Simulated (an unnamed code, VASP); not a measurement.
# Cross-check of Al32HO48 (start site: H_i (bond centre, by O)) between VASP and the unnamed code, part 2 of 2

One calculation is typed for both programs; each brings its own data sets. How far apart do they land? Of the first pair: The structure shown is the start of the unnamed-code relaxation below; VASP solves that cell, so the two are compared at the walk's first step.

VASP 6.6.1 and the unnamed code.

So far. Step 3 (VASP: single point, HSE06, start cell, pair 1): The cell is charged against a uniform background. The k-mesh is coarse for exact exchange; levels may shift by about 0.1 eV on a finer one. The PAW data sets were made with PBE, which is usual practice but a small mismatch for other functionals. Step 5 (unnamed code: relaxation, HSE06): This is the run of step 2 again, met here at its other cell.

**6. VASP: single point, HSE06, relaxed atoms in a fixed cell, pair 2**

Level of this step: HSE06; plane waves and PAW (Al, O, H) (VASP).

The same cell, functional and mesh now go to VASP, with its own data sets.

The run reads the wave functions of an earlier VASP run, which isn't shown here.

The input, INCAR:

```
SYSTEM = Al32HO48
PREC = Accurate
ENCUT = 520
EDIFF = 1E-06
NELM = 100
ISMEAR = 0
SIGMA = 0.01
LREAL = Auto
ALGO = Normal
LHFCALC = .TRUE.
AEXX = 0.25
GGA = PE
HFSCREEN = 0.208
LASPH = .TRUE.
NELECT = 384
NBANDS = 248
PRECFOCK = Fast
LORBIT = 11
LWAVE = .FALSE.
LCHARG = .FALSE.
ISIF = 2
```

The input, POSCAR:

```
Al32HO48
1.0
    4.7733053200      2.7558691200      8.6752450800
   -4.7733053200      2.7558691200      8.6752450800
    0.0000000000     -5.5117382400      8.6752450800
Al O H
32 48 1
Direct
    0.3210414511      0.3217113285      0.3213649891
    0.4107793123      0.4341354483      0.4166587927
    0.0727041461      0.0742148882      0.0731106923
    0.1789224592      0.1738711409      0.1735908115
    0.3225533764      0.3232782011      0.8223591446
    0.4248868201      0.4251941881      0.9260208935
    0.0740175514      0.0725526546      0.5737288709
    0.1743305440      0.1756065272      0.6759962370
    0.3229680874      0.8239059781      0.3235464321
    0.4246578271      0.9250448574      0.4261136050
    0.0746631605      0.5732903303      0.0721461066
    0.1730800957      0.6776200793      0.1744952711
    0.3230424525      0.8228551926      0.8238453660
    0.4240240045      0.9245117698      0.9275874965
    0.0694431898      0.5755506922      0.5749825655
    0.1765182004      0.6757499177      0.6739469262
    0.8347830315      0.3272383741      0.3146011876
    0.9258667322      0.4269083572      0.4264659601
    0.5731046028      0.0725735565      0.0769536144
    0.6748709704      0.1764556411      0.1759877698
    0.8232836394      0.3230452954      0.8241316242
    0.9254100385      0.4247518141      0.9252439661
    0.5678270191      0.0676825122      0.5802270560
    0.6847098083      0.1612564387      0.6882957235
    0.8232376827      0.8237595963      0.3243839062
    0.9246652230      0.9277045708      0.4252760205
    0.5735761330      0.5746660006      0.0719450612
    0.6747622609      0.6765319758      0.1750830042
    0.8260822752      0.8186039474      0.8257713722
    0.9258438919      0.9245434549      0.9276224040
    0.5749623784      0.5772854544      0.5731097826
    0.6757888666      0.6745165153      0.6767940839
    0.2217263890      0.0275618450      0.3741382712
    0.4709001317      0.1242031265      0.2776025570
    0.0304847188      0.3736160612      0.2205425865
    0.3772403084      0.2212556748      0.0241552117
    0.1237504688      0.2768439045      0.4719197090
    0.2765292709      0.4712898395      0.1237775138
    0.2215569334      0.0280955505      0.8742197047
    0.4743272629      0.1246311077      0.7742436057
    0.0268661069      0.3748234572      0.7211924265
    0.3745086025      0.2224632957      0.5264344039
    0.1247506642      0.2774740212      0.9709078460
    0.2789935196      0.4710730022      0.6212029095
    0.2155587344      0.5291776136      0.3745959588
    0.4690395655      0.6256910124      0.2765280168
    0.0253213097      0.8762796192      0.2221916563
    0.3731594228      0.7215594432      0.0281615779
    0.1235948654      0.7782183743      0.4714806739
    0.2771539776      0.9722598132      0.1243908594
    0.2240831602      0.5261371724      0.8721479264
    0.4716560915      0.6229204653      0.7775400745
    0.0269448157      0.8740167462      0.7216292327
    0.3754928813      0.7206466339      0.5273471072
    0.1245378977      0.7771628041      0.9714663915
    0.2774451035      0.9712833894      0.6247591351
    0.7177306714      0.0342633134      0.3772824582
    0.9705198121      0.1262535355      0.2774324787
    0.5245922193      0.3764991886      0.2204687705
    0.8735440045      0.2220647976      0.0279229496
    0.6177348933      0.3000718930      0.4638828104
    0.7782142643      0.4720886404      0.1236046321
    0.7230315437      0.0220871474      0.8812877561
    0.9706755773      0.1241367284      0.7779962615
    0.5329275701      0.3724114838      0.7114557062
    0.8736055706      0.2208432412      0.5276780206
    0.6240672789      0.2775837979      0.9703169884
    0.7776379545      0.4720487603      0.6245231754
    0.7221863755      0.5283186014      0.3739381328
    0.9707512640      0.6252929404      0.2775083994
    0.5273622364      0.8740561464      0.2220627807
    0.8756851200      0.7193633060      0.0280350432
    0.6239652307      0.7790559916      0.4720558512
    0.7770497045      0.9718848661      0.1267538042
    0.7212446214      0.5275076776      0.8747050908
    0.9721837943      0.6234483449      0.7770353974
    0.5262829996      0.8719413218      0.7240935153
    0.8718900450      0.7244857693      0.5281760403
    0.6245628839      0.7778245029      0.9709832781
    0.7751083383      0.9754078023      0.6248126156
    0.5699070730      0.3745755115      0.5243280314
```

The input, KPOINTS:

```
Automatic mesh
0
Gamma
1 1 1
0 0 0
```

PAW data sets: Al, O and H (PBE family, release 64).

Run with:

```
$ export OMP_NUM_THREADS=3
$ mpirun -np 1 vasp_gam
```

The program printed:

```text
[... set-up lines as in an earlier step ...]
 entering main loop
       N       E                     dE             d eps       ncg     rms          rms(c)
DAV:   1    -0.733336070447E+03   -0.73334E+03   -0.17315E+01   616   0.871E+00    0.396E+01
DAV:   2    -0.733460358563E+03   -0.12429E+00   -0.47831E-01   648   0.148E+00    0.289E+01
DAV:   3    -0.733431389344E+03    0.28969E-01   -0.23095E-02   584   0.315E-01    0.182E+01
DAV:   4    -0.733422673839E+03    0.87155E-02   -0.56885E-03   584   0.153E-01    0.109E+01
[...]
DAV:  10    -0.733418299250E+03    0.85287E-05   -0.47006E-06   520   0.576E-03    0.421E-01
DAV:  11    -0.733418297540E+03    0.17108E-05   -0.17672E-06   392   0.386E-03    0.245E-01
DAV:  12    -0.733418297699E+03   -0.15916E-06   -0.78650E-07   344   0.261E-03
   1 F= -.73341830E+03 E0= -.73341830E+03  d E =-.255099E-28
```

Parts of OUTCAR (step 6):

```text
  FREE ENERGIE OF THE ION-ELECTRON SYSTEM (eV)
  ---------------------------------------------------
  free  energy   TOTEN  =      -733.4182976987 eV

  energy  without entropy=     -733.4182976987  energy(sigma->0) =     -733.41829770
```

The run ends at a pressure of -4.59 GPa, with forces up to 0.16 eV/Å.

**7. Comparison**

The two programs side by side:

| quantity | unnamed code | VASP | difference |
| --- | --- | --- | --- |
| gap on the k mesh (eV) | 7.953 | 7.940 | +0.013 |

The largest component of a force difference here is 110 meV/Å. A gap on the mesh is an upper bound, since the band edges may lie between its points. VASP's last cycles still show a density residual of 2e-02, so its state may not be settled. The cell carries a charge of +1 e against a uniform background, so its pressure also hangs on how the neutralising background is counted, and in a defect's cell a gap may be the spacing between its levels.

**8. Results**

- r.m.s. force difference (single point, HSE06, start cell, pair 1): 15 meV/Å
- r.m.s. force difference (single point, HSE06, relaxed atoms in a fixed cell, pair 2): 16 meV/Å

In words: The r.m.s. force difference is 16 meV/Å (single point, HSE06, relaxed atoms in a fixed cell, pair 2), beyond the 12 meV/Å picked in this series as the mark of a large difference. What causes the difference of the single point, HSE06, start cell, pair 1 pair stays open here. What causes the difference of the single point, HSE06, relaxed atoms in a fixed cell, pair 2 pair stays open here. Such differences can come from data sets, numerical settings and the points named under the comparisons, not from the functional's error against experiment.

[Lines on the potential files, build, host, timing and source positions are cut from VASP's logs without a mark.]

[Logs are printed without paths, hosts, clocks, repeated set-up lines and the standing remarks that a program may print on its own settings, such as how far it seeks lower states.]

[Hosts, paths, dates, database ids (printed as entryN), source tags and the programs' standing remarks are cut or masked in the printed files.]

[VASP runs that did not converge can be left out without a line of their own.]
